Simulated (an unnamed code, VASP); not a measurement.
**InGaSeS: VASP beside the unnamed code**

Wanted: the spread between two codes on one cell, functional and k mesh. Of the first pair: The structure shown is the start of the unnamed-code relaxation below; VASP solves that cell, so the two are compared at the walk's first step.

Main program and level: unnamed code; plane waves, with VASP 6.6.1 beside it; PBE.

## (1) The structure

The cell holds 4 atoms: 1 In, 1 Se, 1 Ga and 1 S. Cell: a = 3.870 Å, b = 3.870 Å, c = 33.588 Å, α = 90.0°, β = 90.0°, γ = 120.0°. As first built, before any earlier steps moved the atoms or strained the cell (in the runner's words): the Ga of the upper face replaced by In in a single layer of Ga2SeS. Vacuum lies along c. The height across the vacuum is the one that the program set for its solve, not the one typed.

## (2) the unnamed code: relaxation, PBE

The unnamed code runs on its default PAW (the set named soft_2) files.

The two programs are compared at the cell with which this relaxation starts, whose forces are those of its first step.

input.yaml reads:

```yaml
crystal:
  lattice:
    - [3.87024266, 0.0, 0.0]
    - [-1.93512133, 3.35172847, 0.0]
    - [0.0, 0.0, 20.71316188]
  atoms:
    - { symbol: In, position: [0.66666667, 0.33333333, 0.56640308] }
    - { symbol: Se, position: [0.0, 0.0, 0.38186133] }
    - { symbol: Ga, position: [0.66666667, 0.33333333, 0.44242972] }
    - { symbol: S, position: [0.0, 0.0, 0.61813867] }
  periodic: [true, true, false]
kpoints:
  mp_grid: { grid: [8, 8, 1] }
scf:
  occupations: { method: fermi_dirac, width: 0.05 }
hamiltonian:
  xc: pbe
  pseudopotentials: { kind: paw }
output:
  forces: true
  stress: true
relax:
  f_tol: 0.02
  max_steps: 50
  cell: {}
```

Command:

```sh
dft run input.yaml --threads 4 --pin off --max-ram 8192MiB --backend cpu --events-out ev --progress --plain --runs-dir out
```

Numbers of over 12 decimals in the logs are rounded to 6 here.

The program printed:

```text
Warning: crystal.periodic: the lattice vector that does not repeat stood 0.000° off the slab's normal, 20.713 Å along it as the deck builds it. The run solves the slab on a vector along the normal, 33.588 Å long, with every atom where it was (on the deck's vector they left 15.82 Å outside them, and the widest stretch free of ions among them is 2.57 Å). A fractional position that the run reports is one of the run's ce [...]
crystal.periodic: the lattice vector that does not repeat stood 0.000° off the slab's normal, 20.713 Å along it as the deck builds it. The run solves the slab on a vector along the normal, 33.588 Å long, with every atom where it was (on the deck's vector they left 15.82 Å outside them, and the widest stretch free of ions among them is 2.57 Å). A fractional position that the run reports is one of the run's cell, which [...]
Engine: dft, x86_64-unknown-linux-gnu
Pseudopotentials: kind: paw
Pseudopotential: In, paw, valence charge 13, recommended cutoff 420 eV (normal), In.paw
Pseudopotential: Se, paw, valence charge 16, recommended cutoff 420 eV (normal), Se.paw
Pseudopotential: Ga, paw, valence charge 13, recommended cutoff 420 eV (normal), Ga.paw
Pseudopotential: S, paw, valence charge 6, recommended cutoff 420 eV (normal), S.paw
Functional definition: PBE
  parameter kappa = 0.804
  parameter beta = 0.066725
  exchange = pbe_x(kappa = kappa, mu = beta*pi^2/3)
  correlation = pbe_c(beta = beta)
Crystal: 4 atoms, lattice volume = 435.705 Å³
Basis set: ecut = 420 eV, 8621 PW (Γ), exchange–correlation on 54×54×450 points (8 copies of the dense FFT grid, shifted against one another)
Bands: 29, of which v1, the nominal top of the filled ones, is band 24 counted from 1 (23 counted from 0)
Symmetry: 6 space group operations
Space group: P3m1 (ITA 156), of the structure as read, at distance tolerance 7.6e-5 Å
k-points: 10 of 64 (time reversal used)
Non-local potential: In, projectors of the file, l = 0: 2, l = 1: 2, l = 2: 2, l = 3: 2
Non-local potential: Se, projectors of the file, l = 0: 2, l = 1: 2, l = 2: 3, l = 3: 1
Non-local potential: Ga, projectors of the file, l = 0: 2, l = 1: 2, l = 2: 3, l = 3: 1
Non-local potential: S, projectors of the file, l = 0: 2, l = 1: 2, l = 2: 2
PAW form: soft (Blöchl's): semilocal exchange-correlation on the pseudo side does not see the compensation charge
PAW one-centre angular grid: In, 590 points (default); XC on 64 Gauss nodes
PAW one-centre angular grid: Se, 590 points (default); XC on 64 Gauss nodes
PAW one-centre angular grid: Ga, 590 points (default); XC on 64 Gauss nodes
PAW one-centre angular grid: S, 110 points (default); XC on 64 Gauss nodes
Initial density: superposition of atomic densities (neutral atoms: chi_scale 0, normalization atom), corrected by the library's trained network
[...]
SCF iter   7: F=—  HF=-15754.189602 eV  |F-HF|=—  |Δ(HF+E_count)|=   7.80e-7  Δρ=2.13e-5  dr2=5.17e-6  ethr=3.98e-8  ⟨swp⟩=2.6  Hψ=511  notcnv=0  defer=7
SCF iter   8: F=—  HF=-15754.189602 eV  |F-HF|=—  |Δ(HF+E_count)|=   2.09e-8  Δρ=1.12e-5  dr2=5.54e-7  ethr=1.08e-8  ⟨swp⟩=3.4  Hψ=515  notcnv=0  defer=7
SCF iter   9: F=-15754.189602 eV  HF=-15754.189602 eV  |F-HF|=3.87e-8  |Δ(HF+E_count)|=   8.08e-8  Δρ=4.74e-6  dr2=5.89e-8  ethr=8.33e-10  ⟨swp⟩=6.0  Hψ=1252  notcnv=0
SCF 2 converged in 9 iterations: F = -15754.189602 eV  dr2 = 5.89e-8
relax step   2: F+E_penalty+E_count = -15754.18960215 eV  Δ(F+E_penalty+E_count) = -8.825e-2 eV  max|allowed force component| = 6.547e-1 eV/Å  Δτ_max = 0.1470 Å  P = -0.119 N/m  Ω = 437.499 Å³  energy of the carried Pulay correction = -8.009e-5 eV  fix = [c, alpha, beta]  reactions: c -0.000 N/m  (9 SCF iters, dr2 threshold 4.00e-7 eV, accepted)
[...]
relax step   3: F+E_penalty+E_count = -15754.21740842 eV  Δ(F+E_penalty+E_count) = -2.781e-2 eV  max|allowed force component| = 3.545e-2 eV/Å  Δτ_max = 0.0429 Å  P = -0.099 N/m  Ω = 435.634 Å³  energy of the carried Pulay correction = +3.174e-6 eV  fix = [c, alpha, beta]  reactions: c -0.000 N/m  (7 SCF iters, dr2 threshold 4.00e-7 eV, accepted)
[...]
relax step   4: F+E_penalty+E_count = -15754.21766331 eV  Δ(F+E_penalty+E_count) = -2.549e-4 eV  max|allowed force component| = 6.600e-3 eV/Å  Δτ_max = 0.0043 Å  P = -0.048 N/m  Ω = 435.122 Å³  energy of the carried Pulay correction = +2.611e-5 eV  fix = [c, alpha, beta]  reactions: c -0.000 N/m  (6 SCF iters, dr2 threshold 7.86e-8 eV, accepted)
[...]
relax step   5: F+E_penalty+E_count = -15754.21764550 eV  Δ(F+E_penalty+E_count) = +1.780e-5 eV  max|allowed force component| = 6.526e-3 eV/Å  Δτ_max = 0.0000 Å  P = -0.048 N/m  Ω = 435.122 Å³  fix = [c, alpha, beta]  reactions: c -0.000 N/m  stress off target by 4.85e-2 N/m on what of the cell is left free  SCF on the basis re-selected at this cell (its energy is not comparable with the rows above)  (8 SCF iters)
basis re-selected at this cell: Δ(F+E_penalty+E_count) = +1.780e-5 eV, ΔP = -0.001 N/m vs the last step (what re-selecting the basis moved, of the pressure what is left beyond the Pulay correction that the steps carried, after the strain that the cell walked since its last selection, with what the two solves' SCF thresholds leave and, on support functions, any second-order correction that the steps lacked; it is no m [...]
SCF converged after 8 iterations
Free energy (F): -15754.217646 eV
Harris-Foulkes:  -15754.217646 eV  (|F-HF|=7.28e-12)
Internal energy: -15754.217645 eV  (E = F + TS)
E sigma→0 (E₀):  -15754.217645 eV
Entropy (-TS):   -0.000000 eV (-0.000 meV/atom)
Fermi energy:    -5.211125 eV
--- Per-component energies (eV) ---
  E_band       = -1124.655397
  E_kinetic    = 581.430091
  E_local      = -105513.378500  (includes V_loc(G=0)·N_el)
  E_nonlocal   = 225.201941
  E_hartree    = 52212.342059
  E_xc         = -484.049612
  E_vxc        = -340.606291  (∫ρ·V_xc dr)
  E_paw        = -8656.209435  (= ΣΔE_a)
  E_vpaw       = -501.986182  (= ΣTr[D̂ρ^β])
  E_aug_tail   = -0.000671  (compensation charges beyond the density's cutoff)
  E_ewald      = 45880.446483
  E_smearing   = -0.000000  (= −TS)
  E_closure    = -0.000000  (closes the sum)
  Σ components = -15754.217646   (vs F -15754.217646, Δ=0.00e0)
--- Forces (eV/Å), atoms counted from 1 ---
  atom   1  In     0.00000000    -0.00000000     0.00377699
  atom   2  Se    -0.00000000     0.00000000     0.00554031
  atom   3  Ga     0.00000000    -0.00000000    -0.00652653
  atom   4  S     -0.00000000     0.00000000    -0.00279106
  max |Σ_I F_I| component: 2.98e-7 eV/Å
--- 2D stress c σ (N/m, compression-positive) ---
       -0.048467       0.000000      -0.000000
        0.000000      -0.048467      -0.000000
       -0.000000      -0.000000      -0.000000
  P = ½ c Tr σ = -0.0485 N/m
--- Relaxed structure (4 steps of the walk, 4 accepted, 1 SCFs on fresh bases) ---
  F+E_penalty+E_count = -15754.21764550 eV   max|allowed force component| = 6.526e-3 eV/Å   (the final SCF, on the basis selected at the relaxed cell)
  cell:  # Å, volume = 435.1217 Å³
    - [3.867651, 0, 0]
    - [-1.933826, 3.349484, 0]
    - [0, 0, 33.588102]
  atoms:
    - { symbol: In, position: [0.666667, 0.333333, 0.348851] }
    - { symbol: Se, position: [4.619372715448512e-17, 3.7007434223103615e-17, 0.235419] }
    - { symbol: Ga, position: [0.666667, 0.333333, 0.269869] }
    - { symbol: S, position: [4.960983444824679e-17, 3.7007434223103615e-17, 0.384672] }
```

It took 13 s on 4 threads of Intel Xeon Platinum 8488C (Sapphire Rapids), shared host; peak memory 0.83 GiB.

Reading the cycles: dr2 is the Hartree energy of the density residual (eV), the measure of convergence; HF is the Harris–Foulkes estimate of the energy, which meets the free energy F at convergence.

## (3) VASP: single point, PBE, start cell, pair 1

The same cell, functional, mesh and smearing now go to VASP, with its own data sets.

Lines of VASP's logs that name or quote its potential files are left out.

INCAR reads:

```
SYSTEM = InGaSeS
PREC = Accurate
ENCUT = 400
EDIFF = 1E-06
NELM = 120
ISMEAR = -1
SIGMA = 0.05
LREAL = .FALSE.
ALGO = Normal
GGA = PE
NBANDS = 25
LORBIT = 11
LWAVE = .FALSE.
LCHARG = .FALSE.
ISIF = 2
LDIPOL = .TRUE.
IDIPOL = 3
DIPOL = 0.5 0.5 0.31
LVHAR = .TRUE.
LASPH = .TRUE.
GGA_COMPAT = .FALSE.
EFERMI = MIDGAP
NELMDL = -8
KPAR = 2
```

POSCAR reads:

```
InGaSeS
1.0
    3.8702430000      0.0000000000      0.0000000000
   -1.9351210000      3.3517280000      0.0000000000
    0.0000000000      0.0000000000     33.5881020000
In Se Ga S
1 1 1 1
Direct
    0.6666665441      0.3333334328      0.3492903231
    0.0000000000      0.0000000000      0.2354868400
    0.6666665441      0.3333334328      0.2728382211
    0.0000000000      0.0000000000      0.3811946861
```

KPOINTS reads:

```
Automatic mesh
0
Gamma
8 8 1
0 0 0
```

Potentials, in the order of the species: In_d, Se, Ga_d and S (PBE family, release 64).

Command:

```sh
mpirun -np 2 vasp_std
```

The program printed:

```text
[banner, memory and clock lines left out]
running    2 mpi-ranks, on    1 nodes
 distrk:  each k-point on    1 cores,    2 groups
 distr:  one band on    1 cores,    1 groups

 POSCAR found type information on POSCAR InSeGaS
 POSCAR found :  4 types and       4 ions
 LDA part: xc-table for (Slater+PW92), standard interpolation
 POSCAR, INCAR and KPOINTS ok, starting setup
 FFT: planning ... GRIDC
 FFT: planning ... GRID_SOFT
 FFT: planning ... GRID
 WAVECAR not read
 entering main loop
       N       E                     dE             d eps       ncg     rms          rms(c)
DAV:   1     0.258740784244E+03    0.25874E+03   -0.13939E+04   580   0.101E+03
DAV:   2     0.166942368110E+02   -0.24205E+03   -0.23787E+03   616   0.261E+02
DAV:   3    -0.145736103929E+02   -0.31268E+02   -0.31072E+02   692   0.108E+02
DAV:   4    -0.157099667669E+02   -0.11364E+01   -0.11336E+01   703   0.227E+01
DAV:   5    -0.157274641480E+02   -0.17497E-01   -0.17492E-01   733   0.282E+00
DAV:   6    -0.157279992246E+02   -0.53508E-03   -0.53503E-03   752   0.433E-01
DAV:   7    -0.157280151206E+02   -0.15896E-04   -0.15895E-04   768   0.751E-02
DAV:   8    -0.157280158648E+02   -0.74422E-06   -0.74448E-06   719   0.150E-02    0.785E+00
DAV:   9    -0.152009695369E+02    0.52705E+00   -0.11539E+00   694   0.170E+01    0.519E+00
DAV:  10    -0.151783613595E+02    0.22608E-01   -0.61194E-01   838   0.889E+00    0.116E+00
DAV:  11    -0.151719642838E+02    0.63971E-02   -0.92623E-02   807   0.379E+00    0.102E+00
DAV:  12    -0.151728268835E+02   -0.86260E-03   -0.10452E-02   566   0.719E-01    0.506E-01
DAV:  13    -0.151726697525E+02    0.15713E-03   -0.21441E-03   876   0.768E-01    0.360E-01
DAV:  14    -0.151727894219E+02   -0.11967E-03   -0.15892E-03   663   0.388E-01    0.116E-01
[...]
DAV:  20    -0.151730222584E+02   -0.21733E-04   -0.11780E-06   477   0.125E-02    0.487E-03
DAV:  21    -0.151730760442E+02   -0.53786E-04   -0.21880E-06   449   0.124E-02    0.294E-03
DAV:  22    -0.151730921575E+02   -0.16113E-04   -0.15763E-06   476   0.400E-03    0.391E-03
DAV:  23    -0.151730982209E+02   -0.60634E-05   -0.88553E-08   464   0.259E-03    0.238E-03
DAV:  24    -0.151731052754E+02   -0.70546E-05   -0.12919E-07   414   0.449E-03    0.809E-04
DAV:  25    -0.151731064162E+02   -0.11407E-05   -0.24745E-08   392   0.135E-03    0.406E-04
DAV:  26    -0.151731091007E+02   -0.26846E-05   -0.78599E-08   416   0.305E-03    0.969E-04
DAV:  27    -0.151731096070E+02   -0.50624E-06   -0.11101E-08   405   0.146E-03
   1 F= -.15173110E+02 E0= -.15173110E+02  d E =-.532815E-08
```

(Continued in part 2 of 2.)

[Lines on the potential files, build, host, timing and source positions are cut from VASP's logs without a mark.]

[Logs are printed without paths, hosts, clocks, repeated set-up lines and the standing remarks that a program may print on its own settings, such as how far it seeks lower states.]

[Hosts, paths, dates, database ids (printed as entryN), source tags and the programs' standing remarks are cut or masked in the printed files.]

[VASP runs that did not converge can be left out without a line of their own.]
